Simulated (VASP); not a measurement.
# LaMg2 (Fd-3m) in VASP: further runs

The runs below take LaMg2 through single point, with r2SCAN.

Program: VASP 6.6.1. These are calculated values, not measurements. Logs are shortened: lines on timing, memory, paths and dates and some standing lists are left out, and cuts for length are marked.

**1. The cell of the first run**

Symmetry: Fd-3m, No. 227, cubic system. The conventional cell has a = 8.802 Å, b = 8.802 Å, c = 8.802 Å, α = 90.00°, β = 90.00°, γ = 90.00°. Within 4.8 Å of La (site symmetry -43m) lie 12 Mg at 3.65 Å and 4 La at 3.81 Å. Within 4.1 Å of Mg (site symmetry -3m) lie 6 Mg at 3.11 Å and 6 La at 3.65 Å.

**2. Single point, r2SCAN**

POSCAR

```
LaMg2
1.0
    0.0000000000      4.4012302400      4.4012302400
    4.4012302400      0.0000000000      4.4012302400
    4.4012302400      4.4012302400      0.0000000000
La Mg
2 4
Direct
    0.7500000000      0.7500000000      0.7500000000
    0.5000000000      0.5000000000      0.5000000000
    0.1250000000      0.1250000000      0.1250000000
    0.6250000000      0.1250000000      0.1250000000
    0.1250000000      0.1250000000      0.6250000000
    0.1250000000      0.6250000000      0.1250000000
```

INCAR.step1

```
ALGO = Normal
EDIFF = 1E-4
ENCUT = 520
GGA = PE
ISMEAR = -1
LASPH = T
LCHARG = F
LREAL = F
LWAVE = T
NBANDS = 24
NELM = 80
PREC = Accurate
SIGMA = 0.1
```

INCAR.step2

```
ALGO = Normal
EDIFF = 1E-6
ENCUT = 520
ISIF = 2
ISMEAR = -1
ISTART = 1
LASPH = T
LCHARG = F
LMIXTAU = T
LREAL = F
LWAVE = F
METAGGA = R2SCAN
NBANDS = 24
NELM = 80
PREC = Accurate
SIGMA = 0.1
```

KPOINTS

```
k-points
0
Gamma
  7 7 7
```

Potentials or basis: VASP PAW PBE potentials, release 64 (La, Mg).

Run with:

```console
> cat potpaw_PBE.64/La/POTCAR potpaw_PBE.64/Mg/POTCAR > POTCAR
> cp INCAR.step1 INCAR
> mpirun -np 1 vasp_std > vasp.out
> cp INCAR.step2 INCAR
> mpirun -np 1 vasp_std > vasp.out
```

OUTCAR:

```text
EDIFF = 1E-6
   ENCUT = 520
   ISIF = 2
   ISMEAR = -1
   ISTART = 1
   LASPH = T
   LREAL = F
   METAGGA = R2SCAN
   NELM = 80
   PREC = Accurate

 ion  position               nearest neighbor table
   1  0.750  0.750  0.750-   4 3.65   6 3.65   4 3.65   6 3.65   3 3.65   5 3.65   3 3.65   5 3.65
                             3 3.65   5 3.65   4 3.65   6 3.65
   2  0.500  0.500  0.500-   3 3.65   5 3.65   3 3.65   5 3.65   4 3.65   6 3.65   4 3.65   6 3.65
                             6 3.65   3 3.65   5 3.65   4 3.65
   3  0.125  0.125  0.125-   4 3.11   5 3.11   6 3.11   5 3.11   6 3.11   4 3.11   2 3.65   1 3.65
                             2 3.65   1 3.65   2 3.65   1 3.65
   4  0.625  0.125  0.125-   3 3.11   5 3.11   6 3.11   3 3.11   5 3.11   6 3.11   2 3.65   1 3.65
                             2 3.65   1 3.65   1 3.65   2 3.65
   5  0.125  0.125  0.625-   3 3.11   3 3.11   4 3.11   6 3.11   6 3.11   4 3.11   2 3.65   1 3.65
                             2 3.65   1 3.65   1 3.65   2 3.65
   6  0.125  0.625  0.125-   3 3.11   5 3.11   3 3.11   4 3.11   5 3.11   4 3.11   2 3.65   1 3.65
                             2 3.65   1 3.65   2 3.65   1 3.65

  LATTYP: Found a face centered cubic cell.
 ALAT       =     8.8024604800

  Lattice vectors:

 A1 = (   0.0000000000,   4.4012302400,   4.4012302400)
 A2 = (   4.4012302400,   0.0000000000,   4.4012302400)
 A3 = (   4.4012302400,   4.4012302400,   0.0000000000)

Analysis of symmetry for initial positions (statically):
=====================================================================
 Subroutine PRICEL returns:
 Original cell was already a primitive cell.

 Routine SETGRP: Setting up the symmetry group for a
 face centered cubic supercell.

 Subroutine GETGRP returns: Found 48 space group operations
 (whereof 24 operations were pure point group operations)
 out of a pool of 48 trial point group operations.

The static configuration has the point symmetry T_d .
 The point group associated with its full space group is O_h .

Analysis of symmetry for dynamics (positions and initial velocities):
=====================================================================
 Subroutine PRICEL returns:
 Original cell was already a primitive cell.

 Routine SETGRP: Setting up the symmetry group for a
 face centered cubic supercell.

 Subroutine GETGRP returns: Found 48 space group operations
 (whereof 24 operations were pure point group operations)
 out of a pool of 48 trial point group operations.

The dynamic configuration has the point symmetry T_d .
 The point group associated with its full space group is O_h .

 Subroutine INISYM returns: Found 48 space group operations
 (whereof 24 operations are pure point group operations),
 and found     1 'primitive' translations

----------------------------------------------------------------------------------------

                                     Primitive cell

  volume of cell :     170.5109

  direct lattice vectors                    reciprocal lattice vectors
     0.000000000  4.401230240  4.401230240    -0.113604600  0.113604600  0.113604600
     4.401230240  0.000000000  4.401230240     0.113604600 -0.113604600  0.113604600
     4.401230240  4.401230240  0.000000000     0.113604600  0.113604600 -0.113604600

  length of vectors
     6.224279497  6.224279497  6.224279497     0.196768939  0.196768939  0.196768939

  position of ions in fractional coordinates (direct lattice)
     0.750000000  0.750000000  0.750000000
     0.500000000  0.500000000  0.500000000
     0.125000000  0.125000000  0.125000000
     0.625000000  0.125000000  0.125000000
     0.125000000  0.125000000  0.625000000
     0.125000000  0.625000000  0.125000000

  ion indices of the primitive-cell ions
   primitive index   ion index
                 1           1
                 2           2
                 3           3
                 4           4
                 5           5
                 6           6

----------------------------------------------------------------------------------------

 KPOINTS: k-points

Automatic generation of k-mesh.
 Grid dimensions read from file:
 generate k-points for:    7    7    7

 Generating k-lattice:

  Cartesian coordinates                     Fractional coordinates (reciprocal lattice)
    -0.016229229  0.016229229  0.016229229     0.142857143  0.000000000  0.000000000
     0.016229229 -0.016229229  0.016229229     0.000000000  0.142857143  0.000000000
     0.016229229  0.016229229 -0.016229229     0.000000000  0.000000000  0.142857143

  Length of vectors
     0.028109848  0.028109848  0.028109848

  Shift w.r.t. Gamma in fractional coordinates (k-lattice)
     0.000000000  0.000000000  0.000000000

 Subroutine IBZKPT returns following result:
 ===========================================

 Found     20 irreducible k-points:

 Following reciprocal coordinates:
            Coordinates               Weight
  0.000000  0.000000  0.000000      1.000000
  0.142857  0.000000  0.000000      8.000000
  0.285714  0.000000  0.000000      8.000000
  0.428571  0.000000  0.000000      8.000000
  0.142857  0.142857  0.000000      6.000000
  0.285714  0.142857  0.000000     24.000000
[... 12 lines left out ...]
 -0.428571  0.428571  0.142857     24.000000
 -0.285714  0.428571  0.142857     24.000000
   k-points           NKPTS =     20   k-points in BZ     NKDIM =     20   number of bands    NBANDS=     24
   number of dos      NEDOS =    301   number of ions     NIONS =      6
   total plane-waves  NPLWV = 110592
   dimension x,y,z NGX =    48 NGY =   48 NGZ =   48
   dimension x,y,z NGXF=    96 NGYF=   96 NGZF=   96
   ions per type =               2   4
   NGX,Y,Z   is equivalent  to a cutoff of  12.82, 12.82, 12.82 a.u.
   NGXF,Y,Z  is equivalent  to a cutoff of  25.64, 25.64, 25.64 a.u.
 SYSTEM =  unknown system
   PREC   = accura    normal or accurate (medium, high low for compatibility)
   ISTART =      1    job   : 0-new  1-cont  2-samecut
   ICHARG =      0    charge: 1-file 2-atom 10-const
   ISPIN  =      1    spin polarized calculation?
   LNONCOLLINEAR =      F non collinear calculations
   LSORBIT =      F    spin-orbit coupling
   LASPH  =      T    aspherical Exc in radial PAW
   ENCUT  =  520.0 eV  38.22 Ry    6.18 a.u.  11.57 11.57 11.57*2*pi/ulx,y,z
   NELM   =     80;   NELMIN=  2; NELMDL=  0     # of ELM steps
   EDIFF  = 0.1E-05   stopping-criterion for ELM
   LREAL  =      F    real-space projection
   EDIFFG = 0.1E-04   stopping-criterion for IOM
   NSW    =      0    number of steps for IOM
   IBRION =     -1    ionic relax: 0-MD 1-quasi-New 2-CG
   NFREE  =      0    steps in history (QN), initial steepest desc. (CG)
   ISIF   =      2    stress and relaxation
   ISYM   =      2    0-nonsym 1-usesym 2-fastsym
   POTIM  = 0.5000    time-step for ionic-motion
   TEBEG  =    0.0;   TEEND  =   0.0 temperature during run
   PSTRESS=    0.0 pullay stress
   NELECT =      30.0000    total number of electrons
   NUPDOWN=      -1.0000    fix difference up-down
   EMIN   =  10.00;   EMAX   =-10.00  energy-range for DOS
   EFERMI =   0.00;   METHOD = LEGACY
   ISMEAR =    -1;   SIGMA  =   0.10  broadening in eV -4-tet -1-fermi 0-gaus
   EFERMI_NEDOS =   21; number of points for ismear=-14 and -15
   IALGO  =     38    algorithm
   IMIX   =      4    mixing-type and parameters
     AMIX     =   0.40;   BMIX     =  1.00
     AMIX_MAG =   1.60;   BMIX_MAG =  1.00
  volume/ion in A,a.u.               =      28.42       191.78
  Fermi-wavevector in a.u.,A,eV,Ry     =   0.917342  1.733525 11.449519  0.841516
  Thomas-Fermi vector in A             =   2.042300
   LORBIT       =      0    0 simple, 1 ext, 2 COOP (PROOUT), +10 PAW based schemes
   METAGGA = R2SCAN    functional components
   LHFCALC =     F    Hartree Fock is set to
   AEXX    =    0.0000 exact exchange contribution
   IVDW    =     0    specifies the selected vdW correction
   LEPSILON=     F    determine dielectric tensor
   LRPA    =     F    only Hartree local field effects (RPA)
 non-spin polarized calculation
  energy-cutoff  :      520.00
  volume of cell :      170.51
 maximum number of plane-waves:      4621
 NGX is ok and might be reduce to    48
   NGX = 23   NGY = 23   NGZ = 23

 number of electron      30.0000001 magnetization

 Free energy of the ion-electron system (eV)
  ---------------------------------------------------
  ext. energy  EPLUGINS =         0.00000000
  ---------------------------------------------------
  free energy    TOTEN  =       -77.08136439 eV

  energy without entropy =      -76.91397166  energy(sigma->0) =      -76.99766802

 E-fermi :   4.7136     XC(G=0):  -9.4557

 val. band max:        4.7057228709   @ k =   0.2857   0.1429   0.0000
 cond. band min:       4.7144126544   @ k =   0.4286   0.4286   0.0000
 fundamental gap:      0.0086897835
 Fermi energy:         4.7136113216

 k-point     1 :       0.0000    0.0000    0.0000
  band No.  band energies     occupation
      1     -29.5675      2.00000
      2     -29.4585      2.00000
      3     -12.9387      2.00000
      4     -12.9387      2.00000
      5     -12.9387      2.00000
      6     -12.6292      2.00000
[... 16 lines left out ...]
     23       6.5339      0.00000
     24       6.5339      0.00000

 k-point     2 :       0.1429    0.0000    0.0000
  band No.  band energies     occupation
      1     -29.5635      2.00000
      2     -29.4625      2.00000
      3     -12.9475      2.00000
      4     -12.9475      2.00000
      5     -12.9414      2.00000
      6     -12.6294      2.00000
[... 16 lines left out ...]
     23       6.5387      0.00000
     24       6.5756      0.00000

 k-point     3 :       0.2857    0.0000    0.0000
  band No.  band energies     occupation
      1     -29.5531      2.00000
      2     -29.4730      2.00000
      3     -12.9657      2.00000
      4     -12.9657      2.00000
      5     -12.9489      2.00000
      6     -12.6282      2.00000
[... 16 lines left out ...]
     23       6.5483      0.00000
     24       6.5782      0.00000

 k-point     4 :       0.4286    0.0000    0.0000
  band No.  band energies     occupation
      1     -29.5422      2.00000
      2     -29.4839      2.00000
      3     -12.9790      2.00000
      4     -12.9790      2.00000
      5     -12.9561      2.00000
      6     -12.6259      2.00000
[... 16 lines left out ...]
     23       6.5837      0.00000
     24       6.5837      0.00000

 k-point     5 :       0.1429    0.1429    0.0000
  band No.  band energies     occupation
      1     -29.5621      2.00000
      2     -29.4639      2.00000
      3     -12.9581      2.00000
      4     -12.9580      2.00000
      5     -12.9244      2.00000
      6     -12.6472      2.00000
[... 16 lines left out ...]
     23       6.5154      0.00000
     24       6.5887      0.00000

 k-point     6 :       0.2857    0.1429    0.0000
  band No.  band energies     occupation
      1     -29.5535      2.00000
      2     -29.4725      2.00000
      3     -12.9794      2.00000
      4     -12.9765      2.00000
      5     -12.9147      2.00000
      6     -12.6603      2.00000
[... 16 lines left out ...]
     23       6.5274      0.00000
     24       6.5907      0.00000
[... 271 lines left out ...]
 k-point    17 :       0.4286    0.2857    0.1429
  band No.  band energies     occupation
      1     -29.5437      2.00000
      2     -29.4825      2.00000
      3     -13.0081      2.00000
      4     -12.9881      2.00000
      5     -12.8921      2.00000
      6     -12.6852      2.00000
[... 16 lines left out ...]
     23       6.5649      0.00000
     24       6.5924      0.00000

 k-point    18 :      -0.4286    0.2857    0.1429
  band No.  band energies     occupation
      1     -29.5323      2.00000
      2     -29.4938      2.00000
      3     -13.0259      2.00000
      4     -13.0003      2.00000
      5     -12.8724      2.00000
      6     -12.7051      2.00000
[... 16 lines left out ...]
     23       6.6051      0.00000
     24       6.6345      0.00000

 k-point    19 :      -0.4286    0.4286    0.1429
  band No.  band energies     occupation
      1     -29.5240      2.00000
      2     -29.5022      2.00000
      3     -13.0266      2.00000
      4     -13.0190      2.00000
      5     -12.8274      2.00000
      6     -12.7536      2.00000
[... 16 lines left out ...]
     23       6.5138      0.00000
     24       6.5966      0.00000

 k-point    20 :      -0.2857    0.4286    0.1429
  band No.  band energies     occupation
      1     -29.5207      2.00000
      2     -29.5056      2.00000
      3     -13.0334      2.00000
      4     -13.0161      2.00000
      5     -12.8251      2.00000
      6     -12.7533      2.00000
[... 16 lines left out ...]
     23       6.5696      0.00000
     24       6.6519      0.00000

------------------------ aborting loop because EDIFF is reached ----------------------------------------

  FORCE on cell =-STRESS in cart. coord.  units (eV):
  Direction    XX          YY          ZZ          XY          YZ          ZX
  --------------------------------------------------------------------------------------
  -------------------------------------------------------------------------------------
  Total       -0.1999936     -0.1999936     -0.1999936      0.0000000     -0.0000000      0.0000000
  in kB       -1.8792062     -1.8792062     -1.8792062      0.0000000     -0.0000000      0.0000000
  external PRESSURE =      -1.8792062 kB  Pullay stress =       0.0000000 kB

 VOLUME and BASIS-vectors are now :
 -----------------------------------------------------------------------------
  energy-cutoff  :      520.00
  volume of cell :      170.51
      direct lattice vectors                 reciprocal lattice vectors
     0.000000000  4.401230240  4.401230240    -0.113604600  0.113604600  0.113604600
     4.401230240  0.000000000  4.401230240     0.113604600 -0.113604600  0.113604600
     4.401230240  4.401230240  0.000000000     0.113604600  0.113604600 -0.113604600

 POSITION                                       TOTAL-FORCE (eV/Angst)
 -----------------------------------------------------------------------------------
      6.60185      6.60185      6.60185         0.000000     -0.000000     -0.000000
      4.40123      4.40123      4.40123        -0.000000      0.000000      0.000000
      1.10031      1.10031      1.10031        -0.000000     -0.000000     -0.000000
      1.10031      3.30092      3.30092        -0.000000     -0.000000     -0.000000
      3.30092      3.30092      1.10031        -0.000000     -0.000000     -0.000000
      3.30092      1.10031      3.30092        -0.000000     -0.000000     -0.000000
 -----------------------------------------------------------------------------------
    total drift:                               -0.000000     -0.000000     -0.000000

  FREE ENERGIE OF THE ION-ELECTRON SYSTEM (eV)
  ---------------------------------------------------
  free  energy   TOTEN  =       -77.0813643869 eV

  energy  without entropy=      -76.9139716561  energy(sigma->0) =      -76.99766802
```

It took 11 min on 1 thread of Oxide Virtual Turin-like, shared host; peak memory 0.38 GiB.

What came out:

```yaml
Free_energy: -77.0814 eV
Pressure: -0.2 GPa
Band_gap_on_the_k_mesh: zero (bands 15 and 16 overlap by 0.96 eV)
```

Caveat: the PAW data sets were made with another functional, which shifts forces and pressure a little; spin-orbit coupling is left out, which moves the levels of the heavy elements.

(Part 1 of 2 ends here.)
